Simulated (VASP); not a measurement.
# NaSe (Fm-3m) in VASP: a series of runs, part 2 of 2

VASP 6.6.1.

## Step 4: Single point, PBEsol

This run uses another cell than the first one, of 24.61 Å³/atom.

The input, INCAR:

```
SYSTEM = NaSe
PREC = Accurate
ENCUT = 520
EDIFF = 1E-6
ISMEAR = 1
SIGMA = 0.1
LREAL = .False.
LASPH = .True.
NELM = 80
ALGO = Normal
ISIF = 2
LWAVE = .False.
LCHARG = .False.
GGA = PS
NBANDS = 14
```

The input, KPOINTS:

```
regular mesh
0
Gamma
  6 6 6
  0 0 0
```

The input, POSCAR:

```
NaSe
1.0
    0.0000000000      2.9089214727      2.9089214727
    2.9089214727      0.0000000000      2.9089214727
    2.9089214727      2.9089214727      0.0000000000
Na Se
1 1
Direct
    0.0000000000      0.0000000000      0.0000000000
    0.5000000000      0.5000000000      0.5000000000
```

Potentials or basis: VASP PAW PBE potentials, release 64 (Na_pv, Se).

Started as:

```console
$ cat potpaw_PBE.64/Na_pv/POTCAR potpaw_PBE.64/Se/POTCAR > POTCAR
$ mpirun -np 1 vasp_std > vasp.out
```

OUTCAR:

```text
SYSTEM = NaSe
   PREC = Accurate
   ENCUT = 520
   EDIFF = 1E-6
   ISMEAR = 1
   LREAL = .False.
   LASPH = .True.
   NELM = 80
   ISIF = 2
   GGA = PS

 ion  position               nearest neighbor table
   1  0.000  0.000  0.000-
   2  0.500  0.500  0.500-

  LATTYP: Found a face centered cubic cell.
 ALAT       =     5.8178429454

  Lattice vectors:

 A1 = (   0.0000000000,   2.9089214727,   2.9089214727)
 A2 = (   2.9089214727,   0.0000000000,   2.9089214727)
 A3 = (   2.9089214727,   2.9089214727,   0.0000000000)

Analysis of symmetry for initial positions (statically):
=====================================================================
 Subroutine PRICEL returns:
 Original cell was already a primitive cell.

 Routine SETGRP: Setting up the symmetry group for a
 face centered cubic supercell.

 Subroutine GETGRP returns: Found 48 space group operations
 (whereof 48 operations were pure point group operations)
 out of a pool of 48 trial point group operations.

The static configuration has the point symmetry O_h .

Analysis of symmetry for dynamics (positions and initial velocities):
[... 162 lines left out ...]
      3     -21.4459      2.00000
      4     -11.1906      2.00000
      5       0.9497     -0.00000
      6       0.9497     -0.00000
      7       0.9497     -0.00000
      8       4.5439      0.00000
      9       9.2287      0.00000
     10       9.2287      0.00000
     11       9.2287      0.00000
     12      11.6883      0.00000
     13      11.6883      0.00000
     14      12.0869      0.00000
[... 241 lines left out ...]
      1     -21.4602      2.00000
      2     -21.4552      2.00000
      3     -21.4536      2.00000
      4     -10.4851      2.00000
      5      -1.4538      2.00000
      6      -0.6504      2.00000
      7      -0.3219      2.00000
      8       6.9250      0.00000
      9       7.3998      0.00000
     10      10.0804      0.00000
     11      10.6203      0.00000
     12      14.1692      0.00000
     13      15.0723      0.00000
     14      15.3096      0.00000

------------------------ aborting loop because EDIFF is reached ----------------------------------------

  FORCE on cell =-STRESS in cart. coord.  units (eV):
  Direction    XX          YY          ZZ          XY          YZ          ZX
  --------------------------------------------------------------------------------------
  -------------------------------------------------------------------------------------
  Total        0.0200972      0.0200972      0.0200972     -0.0000000      0.0000000     -0.0000000
  in kB        0.6540637      0.6540637      0.6540637     -0.0000000      0.0000000     -0.0000000
  external PRESSURE =       0.6540637 kB  Pullay stress =       0.0000000 kB

 VOLUME and BASIS-vectors are now :
 -----------------------------------------------------------------------------
  energy-cutoff  :      520.00
  volume of cell :       49.23
      direct lattice vectors                 reciprocal lattice vectors
     0.000000000  2.908921473  2.908921473    -0.171885011  0.171885011  0.171885011
     2.908921473  0.000000000  2.908921473     0.171885011 -0.171885011  0.171885011
     2.908921473  2.908921473  0.000000000     0.171885011  0.171885011 -0.171885011

 POSITION                                       TOTAL-FORCE (eV/Angst)
 -----------------------------------------------------------------------------------
      0.00000      0.00000      0.00000        -0.000000      0.000000     -0.000000
      2.90892      2.90892      2.90892         0.000000     -0.000000      0.000000
 -----------------------------------------------------------------------------------
    total drift:                                0.000000     -0.000000     -0.000000

  FREE ENERGIE OF THE ION-ELECTRON SYSTEM (eV)
  ---------------------------------------------------
  free  energy   TOTEN  =        -5.9720269029 eV

  energy  without entropy=       -5.9714516963  energy(sigma->0) =       -5.97183517
```

OSZICAR:

```text
N       E                     dE             d eps       ncg     rms          rms(c)
DAV:   1     0.772427238525E+02    0.77243E+02   -0.62624E+03   448   0.845E+02
DAV:   2    -0.394933843939E+00   -0.77638E+02   -0.73544E+02   472   0.238E+02
DAV:   3    -0.592083615794E+01   -0.55259E+01   -0.53797E+01   574   0.583E+01
DAV:   4    -0.600361047236E+01   -0.82774E-01   -0.82714E-01   502   0.732E+00
DAV:   5    -0.600457778443E+01   -0.96731E-03   -0.96727E-03   568   0.833E-01    0.121E+00
DAV:   6    -0.597772093495E+01    0.26857E-01   -0.23539E-02   572   0.149E+00    0.752E-01
DAV:   7    -0.597201197762E+01    0.57090E-02   -0.20895E-02   644   0.113E+00    0.249E-01
DAV:   8    -0.597204333959E+01   -0.31362E-04   -0.14713E-03   502   0.397E-01    0.621E-02
DAV:   9    -0.597202403339E+01    0.19306E-04   -0.62536E-05   592   0.105E-01    0.230E-02
DAV:  10    -0.597202710342E+01   -0.30700E-05   -0.65021E-06   550   0.260E-02    0.353E-03
DAV:  11    -0.597202690291E+01    0.20051E-06   -0.47565E-07   368   0.991E-03
   1 F= -.59720269E+01 E0= -.59718352E+01  d E =-.575207E-03
```

Run time: 8.7 s. Hardware: 1 thread of Intel Xeon Platinum 8259CL at 2.50GHz (Skylake/Cascade Lake), shared host; peak memory 0.17 GiB.

What came out:

- Free energy: -5.9720 eV
- Pressure: 0.1 GPa
- Band gap on the k mesh: zero (an odd number of electrons rules out a gap without spin polarisation)

Caveat: the PAW data sets were made with another functional, which shifts forces and pressure a little.

## Step 5: Summary

| level | cell | gap on the mesh (eV) | pressure (GPa) |
| --- | --- | --- | --- |
| BLYP+D3(BJ) | a = 4.044 Å, angles 60.0°, 2 atoms | none | 0.1 |
| PBEsol+D3(BJ) | a = 4.026 Å, angles 60.0°, 2 atoms | none | 0.1 |
| PBEsol | a = 4.114 Å, angles 60.0°, 2 atoms | none | 0.1 |

Alike in all rows: task single point; potentials or basis VASP PAW PBE potentials, release 64 (Na_pv, Se); no spin polarisation; k mesh 6 × 6 × 6; cutoff (eV) 520; smearing methfessel-paxton 0.1 eV.

Caveats: the PAW data sets were made with another functional, which shifts forces and pressure a little.

Total energies depend on the potentials used, so only differences within one code and one set of settings carry meaning.
